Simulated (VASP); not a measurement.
Here is a VASP 6.6.1 calculation.

Contents of INCAR:

```
ALGO = Normal
EDIFF = 1E-7
ENCUT = 520
GGA = CA
ISIF = 2
ISMEAR = -1
LASPH = T
LCHARG = F
LREAL = Auto
LWAVE = F
NBANDS = 78
NELM = 80
PREC = Accurate
SIGMA = 0.05
```

File KPOINTS:

```
k-points
0
Gamma
  1 2 1
```

The input POSCAR:

```
KCl
1.0
    8.8865540000      0.0000000000      0.0000000000
    0.0000000000      6.2837430000      0.0000000000
    0.0000000000      0.0000000000     19.6649160000
K Cl
8 8
Direct
    0.0000000000      0.0000000000      0.0508519843
    0.7079572127      0.5529029434      0.1504557660
    0.2328799217      0.5633425810      0.1652842046
    0.5000025882      0.0000000000      0.0508519843
    0.4866565825     -0.0103441532      0.2825081989
    0.2139186911      0.4331017357      0.3587658345
    0.7855688493      0.5847788492      0.3820865546
   -0.0091599061      0.0537736823      0.2410129797
    0.2484202538      0.0507977490      0.1597108271
    0.5000025882      0.5000045355      0.0508519843
    0.0000000000      0.5000045355      0.0508519843
    0.7457108796      0.0693058262      0.1528152981
    0.8218708849      0.1239070408      0.3654071037
   -0.0669213286      0.5667641086      0.2585772550
    0.5060229196      0.4943391224      0.2861847973
    0.2242151457     -0.0671574251      0.3594981031
```

Potentials or basis: VASP PAW LDA potentials, release 64 (K_sv, Cl).

Command:

```console
$ cat potpaw_LDA.64/K_sv/POTCAR potpaw_LDA.64/Cl/POTCAR > POTCAR
$ mpirun -np 1 vasp_std > vasp.out
```

Task: What does it give for the largest force?

Result: 0.931 eV/Å.

Task: Estimate the band gap on the k mesh.

Result: 3.73 eV.

Forces in eV/Å, atoms in the order of the input:
```
K   -0.035  0.134  0.138
K    0.599 -0.107  0.439
K    0.006 -0.267 -0.191
K   -0.065  0.193  0.193
K    0.544  0.232 -0.210
K   -0.115  0.066 -0.056
K   -0.335  0.127  0.010
K   -0.164 -0.052  0.839
Cl   0.474 -0.097 -0.427
Cl  -0.632  0.117 -0.311
Cl  -0.004  0.169  0.202
Cl  -0.462 -0.357 -0.461
Cl  -0.298 -0.237  0.244
Cl   0.869 -0.036 -0.334
Cl  -0.200  0.111 -0.137
Cl  -0.181  0.005  0.064
```

Caveat: the k points lie up to 0.71 Å⁻¹ apart; the atoms stand as in a frame of molecular dynamics.

The LDA single point behind this (16 atoms in its input) took 4 min (wall time) on one MPI rank of Intel Xeon 6975P-C (Granite Rapids). The host was shared, so the time is rough.
